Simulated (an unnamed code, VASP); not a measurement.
# Cross-check of NaCl between VASP and the unnamed code

One calculation is typed for both programs; each brings its own data sets. How far apart do they land? The two relaxations start from unlike cells of this crystal (the structure described is the unnamed code's start), so only their ends are compared.

Method: plane waves, with VASP 6.6.1 beside it; RPBE, in the unnamed code.

**1. The starting structure**

Symmetry: Fm-3m, No. 225, cubic system. Conventional cell: a = 5.604 Å, b = 5.604 Å, c = 5.604 Å, α = 90.00°, β = 90.00°, γ = 90.00°. Na has 6 Cl at 2.80 Å nearest. Nearest to Cl lie 6 Na at 2.80 Å. Farther neighbours and most contacts between anions are not listed.

**2. VASP: relaxation of cell and atoms, RPBE**

The relaxed volume is the usual yardstick between codes: in a stiff, nearly cubic crystal its relative difference is about their pressure difference at one cell divided by the bulk modulus.

Lines of VASP's logs that name or quote its potential files are left out.

Input file INCAR:

```
SYSTEM = NaCl
PREC = Accurate
ENCUT = 500
EDIFF = 1E-07
NELM = 120
ISMEAR = -1
SIGMA = 0.05
LREAL = .FALSE.
ALGO = Normal
GGA = RP
NBANDS = 13
LORBIT = 11
LWAVE = .FALSE.
LCHARG = .FALSE.
ISIF = 3
IBRION = 2
NSW = 80
EDIFFG = -0.005
LASPH = .TRUE.
GGA_COMPAT = .FALSE.
NELMIN = 4
EFERMI = MIDGAP
```

Input file POSCAR:

```
NaCl
1.0
    0.0000000000      2.9158911851      2.9158911851
    2.9158911851      0.0000000000      2.9158911851
    2.9158911851      2.9158911851      0.0000000000
Na Cl
1 1
Direct
    0.0000000000      0.0000000000      0.0000000000
    0.5000000000      0.5000000000      0.5000000000
```

Input file KPOINTS:

```
Automatic mesh
0
Gamma
8 8 8
0 0 0
```

PAW data sets: Na_pv and Cl (PBE family, release 64).

On the command line:

```console
mpirun -np 1 vasp_std
```

Numbers of over 12 decimals in the logs are rounded to 6 here.

The program printed:

```text
[banner, memory and clock lines left out]
running    1 mpi-ranks, on    1 nodes
 distrk:  each k-point on    1 cores,    1 groups
 distr:  one band on    1 cores,    1 groups

 POSCAR found type information on POSCAR NaCl
 POSCAR found :  2 types and       2 ions
|                                                                             |
|               ----> ADVICE to this user running VASP <----                  |
|                                                                             |
|     You enforced a specific xc type in the INCAR file but a different       |
|     [... a line on the potential file left out ...]
|     I HOPE YOU KNOW WHAT YOU ARE DOING!                                     |
|                                                                             |

 LDA part: xc-table for (Slater+PW92), standard interpolation
 POSCAR, INCAR and KPOINTS ok, starting setup
 FFT: planning ... GRIDC
 FFT: planning ... GRID_SOFT
 FFT: planning ... GRID
 WAVECAR not read
 entering main loop
       N       E                     dE             d eps       ncg     rms          rms(c)
DAV:   1     0.990106753734E+02    0.99011E+02   -0.70423E+03   754   0.103E+03
DAV:   2     0.258975303944E+01   -0.96421E+02   -0.88080E+02   814   0.260E+02
DAV:   3    -0.651238149567E+01   -0.91021E+01   -0.90329E+01   949   0.775E+01
DAV:   4    -0.667531880195E+01   -0.16294E+00   -0.16285E+00   879   0.115E+01
DAV:   5    -0.667908015093E+01   -0.37613E-02   -0.37612E-02   996   0.173E+00    0.246E+00
DAV:   6    -0.645501414636E+01    0.22407E+00   -0.41283E-01   914   0.339E+00    0.191E+00
DAV:   7    -0.644836553272E+01    0.66486E-02   -0.11658E-01   864   0.196E+00    0.125E+00
DAV:   8    -0.646211950072E+01   -0.13754E-01   -0.22571E-02   789   0.123E+00    0.270E-01
DAV:   9    -0.646215711278E+01   -0.37612E-04   -0.31904E-04   969   0.147E-01    0.159E-01
DAV:  10    -0.646272895409E+01   -0.57184E-03   -0.12502E-03   789   0.270E-01    0.965E-02
DAV:  11    -0.646271319685E+01    0.15757E-04   -0.28078E-05   935   0.541E-02    0.166E-02
DAV:  12    -0.646271767509E+01   -0.44782E-05   -0.64353E-06   809   0.254E-02    0.165E-03
DAV:  13    -0.646271942226E+01   -0.17472E-05   -0.24100E-06   834   0.114E-02    0.485E-03
DAV:  14    -0.646271911196E+01    0.31030E-06   -0.12532E-07   923   0.236E-03    0.103E-03
DAV:  15    -0.646271910761E+01    0.43478E-08   -0.41031E-09   527   0.682E-04
   1 F= -.64627191E+01 E0= -.64627191E+01  d E =-.646272E+01
 curvature:   0.00 expect dE= 0.000E+00 dE for cont linesearch  0.000E+00
 trial: gam= 0.00000 g(F)=  0.244E-62 g(S)=  0.125E-04 ort = 0.000E+00 (trialstep = 0.100E+01)
 search vector abs. value=  0.125E-04
 bond charge predicted
       N       E                     dE             d eps       ncg     rms          rms(c)
DAV:   1    -0.646280712823E+01   -0.88016E-04   -0.16920E-03   904   0.542E-01    0.593E-02
DAV:   2    -0.646274240061E+01    0.64728E-04   -0.10181E-04   884   0.919E-02    0.234E-02
DAV:   3    -0.646273073253E+01    0.11668E-04   -0.24519E-05   914   0.492E-02    0.119E-02
DAV:   4    -0.646272819682E+01    0.25357E-05   -0.66713E-07   894   0.918E-03    0.102E-03
DAV:   5    -0.646272814979E+01    0.47026E-07   -0.65869E-08   467   0.234E-03
   2 F= -.64627281E+01 E0= -.64627281E+01  d E =-.904218E-05
 trial-energy change:   -0.000009  1 .order   -0.000009   -0.000013   -0.000006
 step:   1.7876(harm=  1.7876)  dis= 0.00000  next Energy=    -6.462730 (dE=-0.112E-04)
 reached required accuracy - stopping structural energy minimisation
```

From OUTCAR (step 2):

```text
ion  position               nearest neighbor table
   1  0.000  0.000  0.000-
   2  0.500  0.500  0.500-

  LATTYP: Found a face centered cubic cell.
 ALAT       =     5.8317823702

 Subroutine GETGRP returns: Found 48 space group operations
 (whereof 48 operations were pure point group operations)

The static configuration has the point symmetry O_h .

 Found     29 irreducible k-points:

   k-points           NKPTS =     29   k-points in BZ     NKDIM =     29   number of bands    NBANDS=     13

   dimension x,y,z NGX =    30 NGY =   30 NGZ =   30
   dimension x,y,z NGXF=    60 NGYF=   60 NGZF=   60

   ENCUT  =  500.0 eV  36.75 Ry    6.06 a.u.   7.52  7.52  7.52*2*pi/ulx,y,z

   NELECT =      14.0000    total number of electrons

 k-points in reciprocal lattice and weights: Automatic mesh
   0.00000000  0.00000000  0.00000000       0.002
   0.12500000  0.00000000  0.00000000       0.016
   0.25000000  0.00000000  0.00000000       0.016
   0.37500000  0.00000000  0.00000000       0.016
   0.50000000  0.00000000  0.00000000       0.008
   0.12500000  0.12500000  0.00000000       0.012
   0.25000000  0.12500000  0.00000000       0.047
   0.37500000  0.12500000  0.00000000       0.047
   0.50000000  0.12500000  0.00000000       0.047
[...]
-0.37500000  0.50000000  0.12500000       0.023
  -0.25000000  0.50000000  0.25000000       0.012

 average (electrostatic) potential at core
       1 -48.2532       2 -93.8751

 E-fermi :   1.3857

 k-point     1 :       0.0000    0.0000    0.0000
  band No.  band energies     occupation
    ...
      3     -22.2088      2.00000
      4     -13.5889      2.00000
      5      -1.1463      2.00000
      6      -1.1463      2.00000
      7      -1.1463      2.00000
      8       3.9177      0.00000
      9      10.0276      0.00000
     10      10.0276      0.00000
     11      10.0276      0.00000
     12      11.9916      0.00000
    ...

 k-point     2 :       0.1250    0.0000    0.0000
  band No.  band energies     occupation
    ...
      3     -22.2091      2.00000
      4     -13.5551      2.00000
      5      -1.4423      2.00000
      6      -1.1781      2.00000
      7      -1.1781      2.00000
      8       4.3589      0.00000
      9       9.5092      0.00000
     10      10.1928      0.00000
     11      10.1928      0.00000
     12      11.7172      0.00000
    ...

 k-point     3 :       0.2500    0.0000    0.0000
  band No.  band energies     occupation
    ...
      3     -22.2095      2.00000
      4     -13.4716      2.00000
      5      -2.0384      2.00000
      6      -1.2527      2.00000
      7      -1.2527      2.00000
      8       5.3008      0.00000
      9       8.8612      0.00000
     10      10.2104      0.00000
     11      10.2104      0.00000
     12      11.9214      0.00000
    ...

  Total        0.0057945      0.0057945      0.0057945      0.0000000      0.0000000     -0.0000000
  in kB        0.1870557      0.1870557      0.1870557      0.0000000      0.0000000     -0.0000000
  external PRESSURE =       0.1870557 kB  Pullay stress =       0.0000000 kB

  energy-cutoff  :      500.00
  volume of cell :       49.63
      direct lattice vectors                 reciprocal lattice vectors
     0.000000000  2.916816211  2.916816211    -0.171419782  0.171419782  0.171419782
     2.916816211  0.000000000  2.916816211     0.171419782 -0.171419782  0.171419782
     2.916816211  2.916816211  0.000000000     0.171419782  0.171419782 -0.171419782

 POSITION                                       TOTAL-FORCE (eV/Angst)
 -----------------------------------------------------------------------------------
      0.00000      2.91682      2.91682         0.000000     -0.000000      0.000000
      2.91682      2.91682      2.91682         0.000000      0.000000     -0.000000
 -----------------------------------------------------------------------------------
    total drift:                                0.000000      0.000000      0.000000

  FREE ENERGIE OF THE ION-ELECTRON SYSTEM (eV)
  ---------------------------------------------------
  free  energy   TOTEN  =        -6.4627281498 eV

  energy  without entropy=       -6.4627281498  energy(sigma->0) =       -6.46272815

 reached required accuracy - stopping structural energy minimisation

 total charge
# of ion       s       p       d       tot
------------------------------------------
    1        0.034   5.970   0.000   6.004
    2        1.592   3.597   0.000   5.189
--------------------------------------------------
tot          1.626   9.567   0.000  11.193

[... 3 further parts left out ...]
```

CONTCAR:

```
NaCl
   1.00000000000000
     0.0000000000000000    2.9168162113845781    2.9168162113845781
     2.9168162113845781    0.0000000000000000    2.9168162113845781
     2.9168162113845781    2.9168162113845781    0.0000000000000000
  Na              Cl
     1     1
Direct
     1.0000000000000000    0.0000000000000000    0.0000000000000000
     0.5000000000000000    0.5000000000000000    0.5000000000000000
```

The gap is read on the k-mesh alone, so it is an upper bound where the band edges lie off the mesh. The PAW data sets were made with PBE, which is usual practice but a small mismatch for other functionals. The run keeps the 48 symmetry operations of its start, so it cannot find a distortion of lower symmetry.

**3. The unnamed code: relaxation of cell and atoms, RPBE**

The unnamed code runs on its default PAW (the set named soft_2) files.

Its own start cell and the same functional, mesh and smearing now go to the unnamed code, which takes its cutoff from its data sets.

Input file input.yaml:

```yaml
crystal:
  lattice:
    - [0.0, 2.80175, 2.80175]
    - [2.80175, 0.0, 2.80175]
    - [2.80175, 2.80175, 0.0]
  atoms:
    - { symbol: Na, position: [0.0, 0.0, 0.0] }
    - { symbol: Cl, position: [0.5, 0.5, 0.5] }
kpoints:
  mp_grid: { grid: [8, 8, 8] }
scf:
  occupations: { method: fermi_dirac, width: 0.05 }
hamiltonian:
  xc: rpbe
  pseudopotentials: { kind: paw }
relax:
  f_tol: 0.01
  max_steps: 60
  cell: { stress_tol: 0.02 }
output:
  forces: true
  stress: true
```

On the command line:

```console
dft run input.yaml --threads 4 --pin off --max-ram 8192MiB --backend cpu --events-out ev --progress --plain --runs-dir out
```

The program printed:

```text
Engine: dft, x86_64-unknown-linux-gnu
Pseudopotentials: kind: paw
Pseudopotential: Na, paw, valence charge 9, recommended cutoff 420 eV (normal), Na.paw
Pseudopotential: Cl, paw, valence charge 7, recommended cutoff 420 eV (normal), Cl.paw
Functional definition: RPBE
  parameter kappa = 0.804
  parameter beta = 0.066725
  exchange = rpbe_x(kappa = kappa, mu = beta*pi^2/3)
  correlation = pbe_c(beta = beta)
Crystal: 2 atoms, lattice volume = 43.986 Å³
Basis set: ecut = 420 eV, 869 PW (Γ), exchange–correlation on 54×54×54 points (8 copies of the dense FFT grid, shifted against one another)
Bands: 12, of which v1, the nominal top of the filled ones, is band 8 counted from 1 (7 counted from 0)
Symmetry: 48 space group operations
Space group: Fm-3m (ITA 225), of the structure as read, at distance tolerance 3.5e-5 Å
k-points: 29 of 512
Non-local potential: Na, projectors of the file, l = 0: 3, l = 1: 2, l = 2: 1
Non-local potential: Cl, projectors of the file, l = 0: 2, l = 1: 2, l = 2: 2
PAW form: soft (Blöchl's): semilocal exchange-correlation on the pseudo side does not see the compensation charge
PAW frozen core: Na, regenerated for the run's functional, and the local potential with it (the file was generated under x = pbe(κ = 0.804, μ = 0.219515), c = pbe(β = 0.066725))
PAW frozen core: Cl, regenerated for the run's functional, and the local potential with it (the file was generated under x = pbe(κ = 0.804, μ = 0.219515), c = pbe(β = 0.066725))
PAW one-centre angular grid: Na, 110 points (default); XC on 64 Gauss nodes
PAW one-centre angular grid: Cl, 110 points (default); XC on 64 Gauss nodes
Initial density: superposition of atomic densities (neutral atoms: chi_scale 0, normalization atom), corrected by the library's trained network
Initial wavefunctions: pseudopotential atomic-orbital guess
Functional: x = rpbe, c = pbe(β = 0.066725)
SCF iter   1: F=—  HF=-2575.952297 eV  |F-HF|=—  |Δ(HF+E_count)|=         —  Δρ=4.01e-3  dr2=8.50e-3  ethr=1.77e-3  ⟨swp⟩=5.8  Hψ=2066  notcnv=0
preconditioner: auto → none  [insulator: Δε(μ)=5.527 eV  Ē_g=21.234 eV  σ=0.050 eV  W_gap=1.00  n_scr=14 (ndim 8)  ℏωp=20.9 eV  f_vac=0.031  D(μ)=0.00/eV (n_scr^D=0)  ε∞_Penn≈2.0]
SCF iter   2: F=—  HF=-2575.951298 eV  |F-HF|=—  |Δ(HF+E_count)|=   9.99e-4  Δρ=1.74e-3  dr2=9.29e-4  ethr=5.32e-5  ⟨swp⟩=3.0  Hψ=899  notcnv=0
SCF iter   3: F=—  HF=-2575.951074 eV  |F-HF|=—  |Δ(HF+E_count)|=   2.24e-4  Δρ=6.88e-4  dr2=1.12e-4  ethr=5.81e-6  ⟨swp⟩=2.0  Hψ=425  notcnv=0
SCF iter   4: F=—  HF=-2575.951103 eV  |F-HF|=—  |Δ(HF+E_count)|=   2.92e-5  Δρ=1.36e-4  dr2=1.12e-5  ethr=7.03e-7  ⟨swp⟩=2.2  Hψ=453  notcnv=0
SCF iter   5: F=—  HF=-2575.951147 eV  |F-HF|=—  |Δ(HF+E_count)|=   4.42e-5  Δρ=3.64e-5  dr2=9.60e-7  ethr=7.00e-8  ⟨swp⟩=3.0  Hψ=580  notcnv=0
SCF iter   6: F=—  HF=-2575.951147 eV  |F-HF|=—  |Δ(HF+E_count)|=   6.46e-8  Δρ=1.47e-5  dr2=1.24e-7  ethr=6.25e-10  ⟨swp⟩=5.0  Hψ=1237  notcnv=0
SCF iter   7: F=-2575.951147 eV  HF=-2575.951147 eV  |F-HF|=1.20e-8  |Δ(HF+E_count)|=   3.72e-8  Δρ=5.19e-6  dr2=1.67e-8  ethr=6.25e-10  ⟨swp⟩=4.0  Hψ=1011  notcnv=0
SCF 1 converged in 7 iterations: F = -2575.951147 eV  dr2 = 1.67e-8
  greatest PAW one-centre occupation: 0.999 electrons in one spin orbital (limit 2), on the Na atom at site 0 (counted from 0), in its partial waves of l = 0
relax step   1: F+E_penalty+E_count = -2575.95114703 eV  Δ(F+E_penalty+E_count) = +0.000e0 eV  max|allowed force component| = 2.243e-30 eV/Å  Δτ_max = 0.0000 Å  P = +3.270 GPa  Ω = 43.986 Å³  (7 SCF iters, dr2 threshold 1.00e-7 eV, accepted)
[...]
relax step   2: F+E_penalty+E_count = -2575.99865536 eV  Δ(F+E_penalty+E_count) = -4.751e-2 eV  max|allowed force component| = 1.241e-30 eV/Å  Δτ_max = 0.0000 Å  P = +0.927 GPa  Ω = 47.772 Å³  energy of the carried Pulay correction = -1.451e-4 eV  (6 SCF iters, dr2 threshold 2.00e-7 eV, accepted)
[...]
relax step   3: F+E_penalty+E_count = -2576.00418355 eV  Δ(F+E_penalty+E_count) = -5.528e-3 eV  max|allowed force component| = 1.911e-30 eV/Å  Δτ_max = 0.0000 Å  P = +0.159 GPa  Ω = 49.456 Å³  energy of the carried Pulay correction = -2.059e-4 eV  (5 SCF iters, dr2 threshold 2.00e-7 eV, accepted)
[...]
relax step   4: F+E_penalty+E_count = -2576.00436133 eV  Δ(F+E_penalty+E_count) = -1.778e-4 eV  max|allowed force component| = 2.034e-30 eV/Å  Δτ_max = 0.0000 Å  P = +0.010 GPa  Ω = 49.819 Å³  energy of the carried Pulay correction = -2.187e-4 eV  (4 SCF iters, dr2 threshold 6.31e-8 eV, accepted)
[...]
relax step   5: F+E_penalty+E_count = -2576.00459525 eV  Δ(F+E_penalty+E_count) = -2.339e-4 eV  max|allowed force component| = 1.701e-30 eV/Å  Δτ_max = 0.0000 Å  P = +0.017 GPa  Ω = 49.819 Å³  stress off target by 1.66e-2 GPa  SCF on the basis re-selected at this cell (its energy is not comparable with the rows above)  (9 SCF iters)
basis re-selected at this cell: Δ(F+E_penalty+E_count) = -2.339e-4 eV, ΔP = +0.006 GPa vs the last step (what re-selecting the basis moved, of the pressure what is left beyond the Pulay correction that the steps carried, after the strain that the cell walked since its last selection, with what the two solves' SCF thresholds leave and, on support functions, any second-order correction that the steps lacked; it is no measure of the basis error at this ecutwfc). The dense FFT grid was sized anew with the basis: this SCF ran on 30×30×30 points, the steps before it on 27×27×27, so part of this shift can come from that change (see relax.cell in the input reference). [rest of the remark cut]
SCF converged after 9 iterations
Free energy (F): -2576.004595 eV
Harris-Foulkes:  -2576.004595 eV  (|F-HF|=9.09e-13)
Internal energy: -2576.004595 eV  (E = F + TS)
E sigma→0 (E₀):  -2576.004595 eV
Fermi energy:    3.096227 eV
--- Per-component energies (eV) ---
  E_band       = -245.559258
  E_kinetic    = 282.618199
  E_local      = -1580.971934  (includes V_loc(G=0)·N_el)
  E_nonlocal   = 142.453995
  E_hartree    = 559.737852
  E_xc         = -147.753529
  E_vxc        = -173.409738  (∫ρ·V_xc dr)
  E_paw        = -928.078864  (= ΣΔE_a)
  E_vpaw       = -35.725530  (= ΣTr[D̂ρ^β])
  E_aug_tail   = 0.000042  (compensation charges beyond the density's cutoff)
  E_ewald      = -903.943411
  E_core_change = -0.066945  (= ΣΔE_core)
  E_smearing   = -0.000000  (= −TS)
  E_closure    = 0.000000  (closes the sum)
  Σ components = -2576.004595   (vs F -2576.004595, Δ=0.00e0)
--- Forces (eV/Å), atoms counted from 1 ---
  atom   1  Na     0.00000000     0.00000000    -0.00000000
  atom   2  Cl     0.00000000    -0.00000000    -0.00000000
  max |Σ_I F_I| component: 3.43e-30 eV/Å
--- Stress (GPa, compression-positive) ---
        0.016610      -0.000000      -0.000000
       -0.000000       0.016610      -0.000000
       -0.000000      -0.000000       0.016610
  P = ⅓ Tr σ = 0.0166 GPa (0.166 kbar)
--- Relaxed structure (4 steps of the walk, 4 accepted, 1 SCFs on fresh bases) ---
  F+E_penalty+E_count = -2576.00459525 eV   max|allowed force component| = 1.701e-30 eV/Å   (the final SCF, on the basis selected at the relaxed cell)
  cell:  # Å, volume = 49.8190 Å³
    - [0, 2.920485, 2.920485]
    - [2.920485, 0, 2.920485]
    - [2.920485, 2.920485, 0]
  atoms:
    - { symbol: Na, position: [0, 0, 0] }
    - { symbol: Cl, position: [0.5, 0.5, 0.5] }
```

Elapsed: 1.2 s, on 4 threads of Intel Xeon Platinum 8488C (Sapphire Rapids), shared host; peak memory 0.37 GiB.

**4. Side by side**

Known differences besides the potentials themselves: the data sets hold 16 valence electrons in the unnamed code (on its default PAW (the set named soft_2) files) and 14 in VASP; the cutoff is 420 eV in the unnamed code and 500 eV in VASP; the unnamed code makes its cores anew for this functional, VASP keeps those of its PBE data sets; the unnamed code adds a Pulay correction to the stress that steers its cell, VASP none. Total energies have different zeros and are not compared.

The two programs side by side:

```tsv
quantity	unnamed code	VASP	difference
volume (Å³)	49.82	49.63	+0.38 %
edge a after relaxation, in the typed setting (Å)	4.130	4.125	+0.13 %
```

**5. What came out**

| Quantity | Value |
| --- | --- |
| difference in volume (relaxation of cell and atoms, RPBE) | 0.38 % |

The difference in volume is 0.38 % (relaxation of cell and atoms, RPBE), within the 1.2 % picked in this series as the mark of a large difference, as far as the stopping tolerances let one tell. The data sets hold unlike numbers of valence electrons (16 in the unnamed code and 14 in VASP), so part of the differences may come from the potentials. 1 further pair of this series is not shown here. How closely two codes agree says nothing of how well the functional describes the real material.

[Lines on the potential files, build, host, timing and source positions are cut from VASP's logs without a mark.]

[Logs are printed without paths, hosts, clocks, repeated set-up lines and the standing remarks that a program may print on its own settings, such as how far it seeks lower states.]

[Hosts, paths, dates, database ids (printed as entryN), source tags and the programs' standing remarks are cut or masked in the printed files.]

[VASP runs that did not converge can be left out without a line of their own.]
